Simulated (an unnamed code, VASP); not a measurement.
# Cross-check of TiO2 (Anatase) between VASP and the unnamed code, part 2 of 3

One calculation is typed for both programs; each brings its own data sets and cutoff. How far apart do they land?

VASP 6.6.1 and the unnamed code.

So far: Starting point; VASP: band structure, r2SCAN; the unnamed code: band structure, r2SCAN.

### Step 4. Comparison

Known differences besides the PAW data sets themselves: VASP keeps PBE cores, the unnamed code makes them for the functional; the cutoff is 500 eV in the unnamed code and 460 eV in VASP. Total energies have different zeros and are not compared.

Compared:

```csv
quantity,unnamed code,VASP,difference
pressure (GPa),0.85,1.18,-0.33
gap over the path points (eV),2.522,2.544,-0.022
```

Forces (eV/Å; atoms numbered as in POSCAR):

```csv
atom,"unnamed code x, y, z","VASP x, y, z"
Ti1,"0.000, 0.000, 0.000","0.000, 0.000, 0.000"
Ti2,"0.000, 0.000, 0.000","0.000, 0.000, 0.000"
O3,"0.000, 0.000, -0.102","0.000, 0.000, -0.130"
O4,"0.000, 0.000, -0.102","0.000, 0.000, -0.130"
O5,"0.000, 0.000, 0.102","0.000, 0.000, 0.130"
O6,"0.000, 0.000, 0.102","0.000, 0.000, 0.130"
```

Levels at points of the path, from each program's valence-band top (eV; 4 filled, then empty):

```csv
k (reciprocal lattice),unnamed code,VASP
0.000 0.000 0.000,-0.76 -0.76 -0.48 -0.48 2.52 3.26 4.44,-0.77 -0.77 -0.48 -0.48 2.54 3.29 4.46
0.000 0.000 0.214,-1.71 -1.12 -0.61 -0.26 3.37 3.54 3.80,-1.72 -1.12 -0.62 -0.26 3.40 3.54 3.82
0.000 0.000 0.429,-2.48 -1.58 -0.22 0.00 3.62 3.84 4.04,-2.50 -1.59 -0.23 0.00 3.64 3.86 4.06
-0.011 0.011 0.500,-2.06 -2.06 -0.05 -0.05 3.75 3.75 4.21,-2.08 -2.08 -0.05 -0.05 3.77 3.77 4.23
-0.045 0.045 0.500,-2.01 -2.01 -0.06 -0.06 3.74 3.74 4.19,-2.02 -2.02 -0.06 -0.06 3.76 3.76 4.21
-0.079 0.079 0.500,-1.91 -1.91 -0.09 -0.09 3.71 3.71 4.16,-1.92 -1.92 -0.09 -0.09 3.74 3.74 4.18
-0.139 0.139 0.440,-2.02 -1.35 -0.29 -0.18 3.61 3.65 4.02,-2.03 -1.36 -0.29 -0.18 3.63 3.67 4.04
-0.229 0.229 0.350,-1.22 -1.04 -0.76 -0.73 3.59 3.68 4.02,-1.23 -1.05 -0.77 -0.73 3.60 3.70 4.04
-0.290 0.290 0.290,-1.21 -0.96 -0.92 -0.82 3.63 3.90 3.98,-1.22 -0.97 -0.92 -0.83 3.65 3.93 3.99
-0.165 0.165 0.165,-1.55 -0.98 -0.83 -0.66 3.59 3.78 3.83,-1.56 -0.99 -0.85 -0.67 3.62 3.79 3.85
```

The forces differ by 13 meV/Å r.m.s., which is 21.5 % of the r.m.s. force of 0.06 eV/Å (both taken over all components). Among the levels compared (up to four filled and three empty ones at each point), filled levels agree within 17 meV and empty ones within 29 meV. The unnamed code's pressure holds a Pulay correction of 0.10 GPa; VASP's holds none.

### Step 5. Looking for the cause

The difference is large enough to ask for its cause, so further runs change the set-up of one program at a time, as the table lists.

```csv
run,r.m.s. force difference (meV/Å)
as above,13
"cores kept as stored, as VASP does",14
The unnamed code's all-electron LAPW method,14
The unnamed code's larger PAW set (cutoff 910 eV),14
norm-conserving potentials (cutoff 1290 eV),16
```

Wall times of the further runs, in the table's order: the unnamed code 10 s, the unnamed code 53 s, the unnamed code 21 s and the unnamed code 39 s, on 4 threads of Arm Neoverse V1, shared host.

### Step 6. The unnamed code: band structure, LDA, DFT+U

The same path points are solved in both programs, so levels can be compared one by one.

The input, input.yaml:

```yaml
crystal:
  lattice:
    - [-1.8921, 1.8921, 4.7573]
    - [1.8921, -1.8921, 4.7573]
    - [1.8921, 1.8921, -4.7573]
  atoms:
    - { symbol: Ti, position: [0.75, 0.25, 0.5] }
    - { symbol: Ti, position: [0.0, 0.0, 0.0] }
    - { symbol: O, position: [0.7924867405, 0.7924867405, 0.0] }
    - { symbol: O, position: [0.5424867405, 0.0424867405, 0.5] }
    - { symbol: O, position: [0.9575132595, 0.4575132595, 0.5] }
    - { symbol: O, position: [0.2075132595, 0.2075132595, 0.0] }
hamiltonian:
  xc: lda
  pseudopotentials: { kind: paw }
  hubbard: { sites: [{ species: Ti, l: d, u_eff: 4.0 }] }
kpoints:
  mp_grid: { grid: [8, 8, 8] }
  band_path:
    path:
      - [0.0, 0.0, 0.0]
      - [0.0, 0.0, 0.21429]
      - [0.0, 0.0, 0.42857]
      - [-0.0113, 0.0113, 0.5]
      - [-0.0452, 0.0452, 0.5]
      - [-0.07909, 0.07909, 0.5]
      - [-0.13922, 0.13922, 0.43987]
      - [-0.22942, 0.22942, 0.34968]
      - [-0.28955, 0.28955, 0.28955]
      - [-0.16546, 0.16546, 0.16546]
      - [-0.04136, 0.04136, 0.04136]
      - [0.07143, 0.07143, -0.07143]
      - [0.28571, 0.28571, -0.28571]
      - [0.5, 0.5, -0.5]
      - [0.43987, 0.56013, -0.43987]
      - [0.34968, 0.65032, -0.34968]
      - [0.28955, 0.71045, -0.28955]
      - [0.16546, 0.62026, -0.16546]
      - [0.04136, 0.53006, -0.04136]
      - [0.03571, 0.46429, 0.03571]
      - [0.14286, 0.35714, 0.14286]
      - [0.25, 0.25, 0.25]
      - [0.32143, 0.32143, 0.15597]
      - [0.42857, 0.42857, 0.01493]
      - [0.5, 0.5, -0.07909]
      - [0.5, 0.5, -0.25948]
      - [0.5, 0.5, -0.43987]
      - [0.03571, 0.03571, 0.46429]
      - [0.14286, 0.14286, 0.35714]
      - [0.25, 0.25, 0.25]
    npoints: 1
scf:
  occupations: { method: gaussian, width: 0.03 }
  n_extra_bands: 9
output:
  forces: true
  stress: true
  eigenvalues: true
```

Run with:

```bash
$ dft run input.yaml --threads 4 --pin off --max-ram 9216MiB --backend cpu --events-out ev --progress --plain --runs-dir out
```

Numbers of over 12 decimals in the logs are rounded to 6 here.

The program printed:

```text
[...]
k-point 0: bands = [... 20 lower, 6.4789, 6.4789, 6.7693, 6.7693, 9.7854, 10.5047, 11.5301, 11.5301, ... 5 higher]
  k-point 1: bands = [... 20 lower, 6.1331, 6.1641, 6.4924, 6.9289, 10.3178, 10.5855, 10.9336, 11.3055, ... 5 higher]
  k-point 2: bands = [... 20 lower, 5.3068, 6.2738, 6.5886, 7.0139, 10.6291, 10.6583, 11.0760, 11.2346, ... 5 higher]
  k-point 58: bands = [... 20 lower, 5.9395, 5.9395, 7.1041, 7.1041, 10.1328, 10.1328, 11.4214, 11.4214, ... 5 higher]
Occupation matrices written to <dir>
[key lines of the parts left out:]
SCF converged after 8 iterations
Free energy (F): -7123.641427 eV
Fermi energy:    8.500665 eV
P = ⅓ Tr σ = -3.0387 GPa (-30.387 kbar)
```

Elapsed: 4.3 s, on 4 threads of Arm Neoverse V1, shared host; peak memory 0.48 GiB; 16 s of CPU time.

### Step 7. VASP: band structure, LDA, DFT+U

The same cell, functional (in two slightly different forms), mesh and smearing now go to VASP, with its own data sets and cutoff.

The input, INCAR:

```
SYSTEM = TiO2
PREC = Accurate
ENCUT = 460
EDIFF = 1E-06
NELM = 100
ISMEAR = 0
SIGMA = 0.03
LREAL = .FALSE.
ALGO = Normal
GGA = CA
NBANDS = 40
LDAU = .TRUE.
LDAUTYPE = 2
LDAUL = 2 -1
LDAUU = 4 0
LDAUJ = 0 0
LDAUPRINT = 1
LASPH = .TRUE.
LMAXMIX = 4
LORBIT = 11
LWAVE = .FALSE.
LCHARG = .FALSE.
KPAR = 8
```

The input, POSCAR:

```
TiO2
1.0
   -1.8921000000      1.8921000000      4.7573000000
    1.8921000000     -1.8921000000      4.7573000000
    1.8921000000      1.8921000000     -4.7573000000
Ti O
2 4
Direct
    0.7500000000      0.2500000000      0.5000000000
    0.0000000000      0.0000000000      0.0000000000
    0.7924867405      0.7924867405      0.0000000000
    0.5424867405      0.0424867405      0.5000000000
    0.9575132595      0.4575132595      0.5000000000
    0.2075132595      0.2075132595      0.0000000000
```

The input, KPOINTS:

```
Automatic mesh
0
Gamma
8 8 8
0 0 0
```

The input, KPOINTS_OPT:

```
Line mode
8
Line-mode
Reciprocal
  0.00000000   0.00000000   0.00000000 GAMMA
  0.00000000   0.00000000   0.50000000 X

  0.00000000   0.00000000   0.50000000 X
 -0.07909283   0.07909283   0.50000000 Y

 -0.07909283   0.07909283   0.50000000 Y
 -0.28954641   0.28954641   0.28954641 S

 -0.28954641   0.28954641   0.28954641 S
  0.00000000   0.00000000   0.00000000 GAMMA

  0.00000000   0.00000000   0.00000000 GAMMA
  0.50000000   0.50000000  -0.50000000 Z

  0.50000000   0.50000000  -0.50000000 Z
  0.28954641   0.71045359  -0.28954641 S1

  0.28954641   0.71045359  -0.28954641 S1
  0.00000000   0.50000000   0.00000000 N

  0.00000000   0.50000000   0.00000000 N
  0.25000000   0.25000000   0.25000000 P

  0.25000000   0.25000000   0.25000000 P
  0.50000000   0.50000000  -0.07909283 Y1

  0.50000000   0.50000000  -0.07909283 Y1
  0.50000000   0.50000000  -0.50000000 Z

  0.00000000   0.00000000   0.50000000 X
  0.25000000   0.25000000   0.25000000 P
```

Potentials, in the order of the species: Ti_sv and O (LDA family, release 64).

Run with:

```bash
$ mpirun -np 8 vasp_std
```

The program printed:

```text
[banner, memory and clock lines left out]
running    8 mpi-ranks, on    1 nodes
[...]
[... a notice as in an earlier step ...]

 LDA part: xc-table for (Slater(with rela. corr.)+CA(PZ))
 , standard interpolation
 POSCAR, INCAR and KPOINTS ok, starting setup
[...]
entering main loop
       N       E                     dE             d eps       ncg     rms          rms(c)
DAV:   1     0.596734273744E+03    0.59673E+03   -0.21353E+04  4720   0.128E+03
DAV:   2     0.712773401774E+01   -0.58961E+03   -0.53723E+03  4984   0.416E+02
DAV:   3    -0.676642181116E+02   -0.74792E+02   -0.73582E+02  6264   0.150E+02
DAV:   4    -0.717593970976E+02   -0.40952E+01   -0.40786E+01  6928   0.311E+01
[...]
DAV:  14    -0.532706853161E+02    0.13805E-04   -0.62308E-05  6336   0.529E-02    0.229E-02
DAV:  15    -0.532706789147E+02    0.64015E-05   -0.69128E-06  5504   0.407E-02    0.212E-03
DAV:  16    -0.532706790099E+02   -0.95250E-07   -0.16466E-06  4392   0.884E-03
   1 F= -.53270679E+02 E0= -.53270679E+02  d E =-.759009E-57
 Start KPOINTS_OPT (optional k-point list driver)
k-point batch [1-59\88]
       N       E                     dE             ncg
DAV:   1    -0.227882148904E+04   -0.65412E+05     4720
DAV:   2    -0.343053935431E+05   -0.32027E+05     4880
DAV:   3    -0.383053090899E+05   -0.39999E+04     6280
DAV:   4    -0.385750559934E+05   -0.26975E+03     6856
[...]
DAV:   8    -0.385844300524E+05   -0.60539E-04     5288
DAV:   9    -0.385844300540E+05   -0.15813E-05     3512
DAV:  10    -0.385844300541E+05   -0.16463E-06     3712
k-point batch [60-88\88]
       N       E                     dE             ncg
DAV:   1     0.250146738885E+05   -0.45977E+05     2320
DAV:   2     0.919706468614E+04   -0.15818E+05     2400
DAV:   3     0.723063949890E+04   -0.19664E+04     3144
DAV:   4     0.709973070305E+04   -0.13091E+03     3304
[...]
DAV:   8     0.709557577930E+04   -0.33982E-04     2448
DAV:   9     0.709557577792E+04   -0.13829E-05     1736
DAV:  10     0.709557577782E+04   -0.99109E-07     1808
```

OUTCAR, selected parts (step 7):

```text
  Total        0.5270671      0.5270671      0.6638409      0.0000000     -0.0000000      0.0000000
  in kB       12.3956077     12.3956077     15.6122637      0.0000000     -0.0000000      0.0000000
  external PRESSURE =      13.4678264 kB  Pullay stress =       0.0000000 kB

 POSITION                                       TOTAL-FORCE (eV/Angst)
 -----------------------------------------------------------------------------------
      0.00000      1.89210      2.37865         0.000000      0.000000     -0.000000
      0.00000      0.00000      0.00000         0.000000      0.000000     -0.000000
      0.00000      0.00000      7.54019        -0.000000      0.000000     -0.116225
      0.00000      1.89210      0.40424         0.000000     -0.000000     -0.116225
     -0.00000      1.89210      4.35306         0.000000     -0.000000      0.116225
      0.00000      0.00000      1.97441        -0.000000      0.000000      0.116225
 -----------------------------------------------------------------------------------
    total drift:                                0.000000      0.000000     -0.000000

  FREE ENERGIE OF THE ION-ELECTRON SYSTEM (eV)
  ---------------------------------------------------
  free  energy   TOTEN  =       -53.2706790099 eV

  energy  without entropy=      -53.2706790099  energy(sigma->0) =      -53.27067901

[... 2 parts as in an earlier step ...]

[... 1 further part left out ...]
[key lines of the parts left out:]
E-fermi :   3.6242
```

The run ends at a pressure of 1.35 GPa, with forces up to 0.12 eV/Å.

### Step 8. Comparison

What differs besides the data sets and the points named for the pairs above, as far as they apply: U acts on the PAW sphere in VASP and on atomic orbitals in the unnamed code, so only states and trends compare; the two LDA forms differ slightly; the cutoff is 420 eV in the unnamed code and 460 eV in VASP; the unnamed code makes its cores anew for this functional, VASP keeps those of its LDA data sets. Total energies have different zeros and are not compared.

The two programs side by side:

| quantity | unnamed code | VASP | difference |
| --- | --- | --- | --- |
| pressure (GPa) | -3.04 | 1.35 | -4.39 |
| gap over the path points (eV) | 2.529 | 2.565 | -0.036 |

Forces (eV/Å; atoms numbered as in POSCAR):

```
atom       unnamed x, y, z          VASP x, y, z
 Ti1   0.000, 0.000, 0.000   0.000, 0.000, 0.000
 Ti2   0.000, 0.000, 0.000   0.000, 0.000, 0.000
  O3   0.000, 0.000, 0.071  0.000, 0.000, -0.116
  O4   0.000, 0.000, 0.071  0.000, 0.000, -0.116
  O5  0.000, 0.000, -0.071   0.000, 0.000, 0.116
  O6  0.000, 0.000, -0.071   0.000, 0.000, 0.116
```

Levels at points of the path, from each program's valence-band top (eV; 4 filled, then empty):

```
k (reciprocal lattice)                                 unnamed                                    VASP
     0.000 0.000 0.000  -0.78 -0.78 -0.49 -0.49 2.53 3.25 4.27  -0.76 -0.76 -0.48 -0.48 2.56 3.38 4.39
     0.000 0.000 0.214  -1.78 -1.10 -0.65 -0.26 3.36 3.40 3.69  -1.76 -1.11 -0.65 -0.26 3.45 3.52 3.84
     0.000 0.000 0.429   -2.46 -1.58 -0.23 0.00 3.58 3.76 3.95   -2.41 -1.60 -0.23 0.00 3.69 3.90 4.07
    -0.011 0.011 0.500  -2.05 -2.05 -0.05 -0.05 3.69 3.69 4.12  -2.09 -2.09 -0.05 -0.05 3.81 3.81 4.25
    -0.045 0.045 0.500  -2.00 -2.00 -0.07 -0.07 3.67 3.67 4.10  -2.03 -2.03 -0.07 -0.07 3.80 3.80 4.24
    -0.079 0.079 0.500  -1.90 -1.90 -0.09 -0.09 3.65 3.65 4.06  -1.93 -1.93 -0.09 -0.09 3.78 3.78 4.20
    -0.139 0.139 0.440  -2.00 -1.38 -0.30 -0.18 3.55 3.56 3.94  -2.02 -1.38 -0.30 -0.18 3.66 3.68 4.09
    -0.229 0.229 0.350  -1.31 -1.10 -0.78 -0.73 3.48 3.63 3.93  -1.28 -1.09 -0.77 -0.74 3.56 3.75 4.10
    -0.290 0.290 0.290  -1.28 -0.99 -0.92 -0.90 3.53 3.82 3.87  -1.27 -0.97 -0.93 -0.88 3.61 3.97 3.98
    -0.165 0.165 0.165  -1.56 -1.02 -0.89 -0.68 3.57 3.65 3.74  -1.57 -1.01 -0.87 -0.69 3.67 3.80 3.86
```

The forces differ by 88 meV/Å r.m.s., which is 161.1 % of the r.m.s. force of 0.05 eV/Å (both taken over all components). Among the levels compared (up to four filled and three empty ones at each point), filled levels agree within 52 meV and empty ones within 163 meV. The unnamed code's pressure holds a Pulay correction of 0.96 GPa; VASP's holds none.

### Step 9. VASP: band structure, r2SCAN, DFT+U

Levels along a path test the potential and the projectors away from the mesh points.

Changes to INCAR since step 7:

```diff
@@ -9,3 +9,4 @@
 ALGO = Normal
-GGA = CA
+METAGGA = R2SCAN
+LASPH = .TRUE.
 NBANDS = 40
@@ -14,6 +15,5 @@
 LDAUL = 2 -1
-LDAUU = 4 0
+LDAUU = 2 0
 LDAUJ = 0 0
 LDAUPRINT = 1
-LASPH = .TRUE.
 LMAXMIX = 4
```

POSCAR is that of step 7.

KPOINTS is that of step 7.

KPOINTS_OPT is that of step 7.

Potentials, in the order of the species: Ti_sv and O (PBE family, release 64).

Run with:

```bash
$ mpirun -np 8 vasp_std
```

The program printed:

```text
[banner, memory and clock lines left out]
running    8 mpi-ranks, on    1 nodes
[...]
[... a notice as in an earlier step ...]

 [... a notice as in an earlier step ...]

 LDA part: xc-table for (None), standard interpolation
 POSCAR, INCAR and KPOINTS ok, starting setup
[...]
entering main loop
       N       E                     dE             d eps       ncg     rms          rms(c)
DAV:   1     0.597667026761E+03    0.59767E+03   -0.21684E+04  4720   0.131E+03
DAV:   2    -0.152318512389E+02   -0.61290E+03   -0.55914E+03  4960   0.429E+02
DAV:   3    -0.950286660639E+02   -0.79797E+02   -0.78392E+02  6296   0.157E+02
DAV:   4    -0.998631020633E+02   -0.48344E+01   -0.48073E+01  7144   0.335E+01
[...]
DAV:  13    -0.671733404776E+02    0.17661E-03   -0.54442E-04  5752   0.251E-01    0.927E-03
DAV:  14    -0.671733449063E+02   -0.44286E-05   -0.32368E-05  5656   0.366E-02    0.665E-03
DAV:  15    -0.671733448730E+02    0.33220E-07   -0.11548E-06  4032   0.728E-03
   1 F= -.67173345E+02 E0= -.67173345E+02  d E =-.370241E-30
 Start KPOINTS_OPT (optional k-point list driver)
k-point batch [1-59\88]
       N       E                     dE             ncg
DAV:   1    -0.299436375906E+04   -0.66127E+05     4720
DAV:   2    -0.364755241115E+05   -0.33481E+05     4928
DAV:   3    -0.406872527119E+05   -0.42117E+04     6232
DAV:   4    -0.409762020060E+05   -0.28895E+03     6920
[...]
DAV:   8    -0.409868607452E+05   -0.98520E-04     5360
DAV:   9    -0.409868607480E+05   -0.27765E-05     3584
DAV:  10    -0.409868607482E+05   -0.18805E-06     3624
k-point batch [60-88\88]
       N       E                     dE             ncg
DAV:   1     0.246534365008E+05   -0.46338E+05     2320
DAV:   2     0.812559810706E+04   -0.16528E+05     2416
DAV:   3     0.605594359194E+04   -0.20697E+04     3152
DAV:   4     0.591474387112E+04   -0.14120E+03     3328
DAV:   5     0.591003853523E+04   -0.47053E+01     2880
DAV:   6     0.590997878601E+04   -0.59749E-01     3056
DAV:   7     0.590997765900E+04   -0.11270E-02     2864
DAV:   8     0.590997763008E+04   -0.28916E-04     2496
DAV:   9     0.590997762912E+04   -0.96534E-06     1744
```

(Part 2 of 3 ends here.)

[Lines on the potential files, build, host, timing and source positions are cut from VASP's logs without a mark.]

[Logs are printed without paths, hosts, clocks, repeated set-up lines and the standing remarks that a program may print on its own settings, such as how far it seeks lower states.]

[Hosts, paths, dates, database ids (printed as entryN), source tags and the programs' standing remarks are cut or masked in the printed files.]
